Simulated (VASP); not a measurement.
# Na3AlCl6 (Fm-3m) in VASP: single point with PBEsol

Aim: the single point of Na3AlCl6 with PBEsol.

Program: VASP 6.6.1. These are calculated values, not measurements. Logs are shortened: lines on timing, memory, paths and dates and some standing lists are left out, and cuts for length are marked.

## Step 1: The structure

The structure is cubic, space group Fm-3m (No. 225). The conventional cell has a = 10.027 Å, b = 10.027 Å, c = 10.027 Å, α = 90.00°, β = 90.00°, γ = 90.00°. Na (site symmetry -43m) has 12 Cl at 3.55 Å as nearest neighbours. Na (site symmetry m-3m) is surrounded by 6 Cl at 2.68 Å. Al (site symmetry m-3m) has 6 Cl at 2.33 Å as nearest neighbours. Cl (site symmetry 4mm) is surrounded by 1 Al at 2.33 Å.

The cell comes from a database or a generator and needn't be the stable form of this composition.

## Step 2: Single point, PBEsol

INCAR reads:

```
ALGO = Normal ; EDIFF = 1E-6
ENCUT = 520 ; GGA = PS
ISIF = 2 ; ISMEAR = 0
LASPH = True ; LCHARG = False
LREAL = False ; LWAVE = False
NBANDS = 44 ; NELM = 60
PREC = Accurate ; SIGMA = 0.01
```

KPOINTS reads:

```
k-points
0
Gamma
  3 3 3
```

POSCAR reads:

```
Na3AlCl6
1.0
    0.0000000000      5.0133900000      5.0133900000
    5.0133900000      0.0000000000      5.0133900000
    5.0133900000      5.0133900000      0.0000000000
Na Al Cl
3 1 6
Direct
    0.7500000000      0.7500000000      0.7500000000
    0.2500000000      0.2500000000      0.2500000000
    0.5000000000      0.5000000000      0.5000000000
    0.0000000000      0.0000000000      0.0000000000
    0.7677570000      0.2322430000      0.2322430000
    0.2322430000      0.2322430000      0.7677570000
    0.2322430000      0.7677570000      0.7677570000
    0.2322430000      0.7677570000      0.2322430000
    0.7677570000      0.2322430000      0.7677570000
    0.7677570000      0.7677570000      0.2322430000
```

Potentials or basis: VASP PAW PBE potentials, release 64 (Na_pv, Al, Cl).

Started as:

```bash
cat potpaw_PBE.64/Na_pv/POTCAR potpaw_PBE.64/Al/POTCAR potpaw_PBE.64/Cl/POTCAR > POTCAR
mpirun -np 1 vasp_std > vasp.out
```

OUTCAR:

```text
EDIFF = 1E-6
   ENCUT = 520
   GGA = PS
   ISIF = 2
   ISMEAR = 0
   LASPH = True
   LREAL = False
   NELM = 60
   PREC = Accurate

 ion  position               nearest neighbor table
   1  0.750  0.750  0.750-
   2  0.250  0.250  0.250-
   3  0.500  0.500  0.500-   5 2.68   6 2.68   7 2.68   8 2.68   9 2.68  10 2.68
   4  0.000  0.000  0.000-   5 2.33   6 2.33   7 2.33   8 2.33   9 2.33  10 2.33
   5  0.768  0.232  0.232-   4 2.33   3 2.68
   6  0.232  0.232  0.768-   4 2.33   3 2.68
   7  0.232  0.768  0.768-   4 2.33   3 2.68
   8  0.232  0.768  0.232-   4 2.33   3 2.68
   9  0.768  0.232  0.768-   4 2.33   3 2.68
  10  0.768  0.768  0.232-   4 2.33   3 2.68

  LATTYP: Found a face centered cubic cell.
 ALAT       =    10.0267800000

  Lattice vectors:

 A1 = (   0.0000000000,   5.0133900000,   5.0133900000)
 A2 = (   5.0133900000,   0.0000000000,   5.0133900000)
 A3 = (   5.0133900000,   5.0133900000,   0.0000000000)

Analysis of symmetry for initial positions (statically):
=====================================================================
 Subroutine PRICEL returns:
 Original cell was already a primitive cell.

 Routine SETGRP: Setting up the symmetry group for a
 face centered cubic supercell.

 Subroutine GETGRP returns: Found 48 space group operations
 (whereof 48 operations were pure point group operations)
 out of a pool of 48 trial point group operations.

The static configuration has the point symmetry O_h .

Analysis of symmetry for dynamics (positions and initial velocities):
=====================================================================
 Subroutine PRICEL returns:
 Original cell was already a primitive cell.

 Routine SETGRP: Setting up the symmetry group for a
 face centered cubic supercell.

 Subroutine GETGRP returns: Found 48 space group operations
 (whereof 48 operations were pure point group operations)
 out of a pool of 48 trial point group operations.

The dynamic configuration has the point symmetry O_h .

 Subroutine INISYM returns: Found 48 space group operations
 (whereof 48 operations are pure point group operations),
 and found     1 'primitive' translations

----------------------------------------------------------------------------------------

                                     Primitive cell

[... 91 lines left out ...]
   ISIF   =      2    stress and relaxation
   ISYM   =      2    0-nonsym 1-usesym 2-fastsym
   POTIM  = 0.5000    time-step for ionic-motion
   TEBEG  =    0.0;   TEEND  =   0.0 temperature during run
   PSTRESS=    0.0 pullay stress
   NELECT =      66.0000    total number of electrons
   NUPDOWN=      -1.0000    fix difference up-down
   EMIN   =  10.00;   EMAX   =-10.00  energy-range for DOS
   EFERMI =   0.00;   METHOD = LEGACY
   ISMEAR =     0;   SIGMA  =   0.01  broadening in eV -4-tet -1-fermi 0-gaus
   EFERMI_NEDOS =   21; number of points for ismear=-14 and -15
   IALGO  =     38    algorithm
   IMIX   =      4    mixing-type and parameters
     AMIX     =   0.40;   BMIX     =  1.00
     AMIX_MAG =   1.60;   BMIX_MAG =  1.00
  volume/ion in A,a.u.               =      25.20       170.07
  Fermi-wavevector in a.u.,A,eV,Ry     =   1.047405  1.979308 14.926371  1.097057
  Thomas-Fermi vector in A             =   2.182284
   LORBIT       =      0    0 simple, 1 ext, 2 COOP (PROOUT), +10 PAW based schemes
   GGA     = PS    functional components
   LHFCALC =     F    Hartree Fock is set to
   AEXX    =    0.0000 exact exchange contribution
   IVDW    =     0    specifies the selected vdW correction
   LEPSILON=     F    determine dielectric tensor
   LRPA    =     F    only Hartree local field effects (RPA)
 non-spin polarized calculation
 Gauss-broadening in eV      SIGMA  =   0.01
  energy-cutoff  :      520.00
  volume of cell :      252.01
 maximum number of plane-waves:      6855
 NGX is ok and might be reduce to    54
   NGX = 27   NGY = 27   NGZ = 27

 number of electron      66.0000028 magnetization

 Free energy of the ion-electron system (eV)
  ---------------------------------------------------
  ext. energy  EPLUGINS =         0.00000000
  ---------------------------------------------------
  free energy    TOTEN  =       -36.14050992 eV

  energy without entropy =      -36.14050992  energy(sigma->0) =      -36.14050992

 E-fermi :   0.0357     XC(G=0):  -7.9637

 val. band max:       -0.0937928543   @ k =   0.0000   0.0000   0.0000
 cond. band min:       3.8313092213   @ k =   0.0000   0.0000   0.0000
 fundamental gap:      3.9251020756
 Fermi energy:         0.0357434737

 k-point     1 :       0.0000    0.0000    0.0000
  band No.  band energies     occupation
      1     -22.7143      2.00000
      2     -22.7143      2.00000
      3     -22.7143      2.00000
      4     -22.7139      2.00000
      5     -22.7139      2.00000
      6     -22.7139      2.00000
[... 177 lines left out ...]
     43       8.5652      0.00000
     44       8.8154      0.00000

------------------------ aborting loop because EDIFF is reached ----------------------------------------

  FORCE on cell =-STRESS in cart. coord.  units (eV):
  Direction    XX          YY          ZZ          XY          YZ          ZX
  --------------------------------------------------------------------------------------
  -------------------------------------------------------------------------------------
  Total       -1.9332090     -1.9332090     -1.9332090     -0.0000000      0.0000000      0.0000000
  in kB      -12.2903691    -12.2903691    -12.2903691     -0.0000000      0.0000000      0.0000000
  external PRESSURE =     -12.2903691 kB  Pullay stress =       0.0000000 kB

 VOLUME and BASIS-vectors are now :
 -----------------------------------------------------------------------------
  energy-cutoff  :      520.00
  volume of cell :      252.01
      direct lattice vectors                 reciprocal lattice vectors
     0.000000000  5.013390000  5.013390000    -0.099732915  0.099732915  0.099732915
     5.013390000  0.000000000  5.013390000     0.099732915 -0.099732915  0.099732915
     5.013390000  5.013390000  0.000000000     0.099732915  0.099732915 -0.099732915

 POSITION                                       TOTAL-FORCE (eV/Angst)
 -----------------------------------------------------------------------------------
      7.52008      7.52008      7.52008        -0.000000     -0.000000     -0.000000
      2.50670      2.50670      2.50670        -0.000000      0.000000      0.000000
      5.01339      5.01339      5.01339        -0.000000      0.000000      0.000000
      0.00000      0.00000      0.00000        -0.000000      0.000000      0.000000
      2.32865      5.01339      5.01339        -0.100549      0.000000      0.000000
      5.01339      5.01339      2.32865        -0.000000      0.000000     -0.100549
      7.69813      5.01339      5.01339         0.100549      0.000000      0.000000
      5.01339      2.32865      5.01339        -0.000000     -0.100549      0.000000
      5.01339      7.69813      5.01339        -0.000000      0.100549      0.000000
      5.01339      5.01339      7.69813        -0.000000      0.000000      0.100549
 -----------------------------------------------------------------------------------
    total drift:                                0.000000      0.000000      0.000000

  FREE ENERGIE OF THE ION-ELECTRON SYSTEM (eV)
  ---------------------------------------------------
  free  energy   TOTEN  =       -36.1405099158 eV

  energy  without entropy=      -36.1405099158  energy(sigma->0) =      -36.14050992
```

Wall time 42 s (1 thread of Intel Xeon Platinum 8488C (Sapphire Rapids), shared host); peak memory 0.39 GiB.

What came out:

```
Free energy            : -36.1405 eV
Pressure               : -1.2 GPa
Largest force          : 0.101 eV/Å
Band gap on the k mesh : 3.93 eV, direct
```

Forces in eV/Å, atoms in the order of the input:
```
Na   0.000  0.000  0.000
Na   0.000  0.000  0.000
Na   0.000  0.000  0.000
Al   0.000  0.000  0.000
Cl  -0.101  0.000  0.000
Cl   0.000  0.000 -0.101
Cl   0.101  0.000  0.000
Cl   0.000 -0.101  0.000
Cl   0.000  0.101  0.000
Cl   0.000  0.000  0.101
```

Caveat: the PAW data sets were made with another functional, which shifts forces and pressure a little. Expect the measured gap to be larger: semilocal functionals such as PBEsol lack the derivative discontinuity.
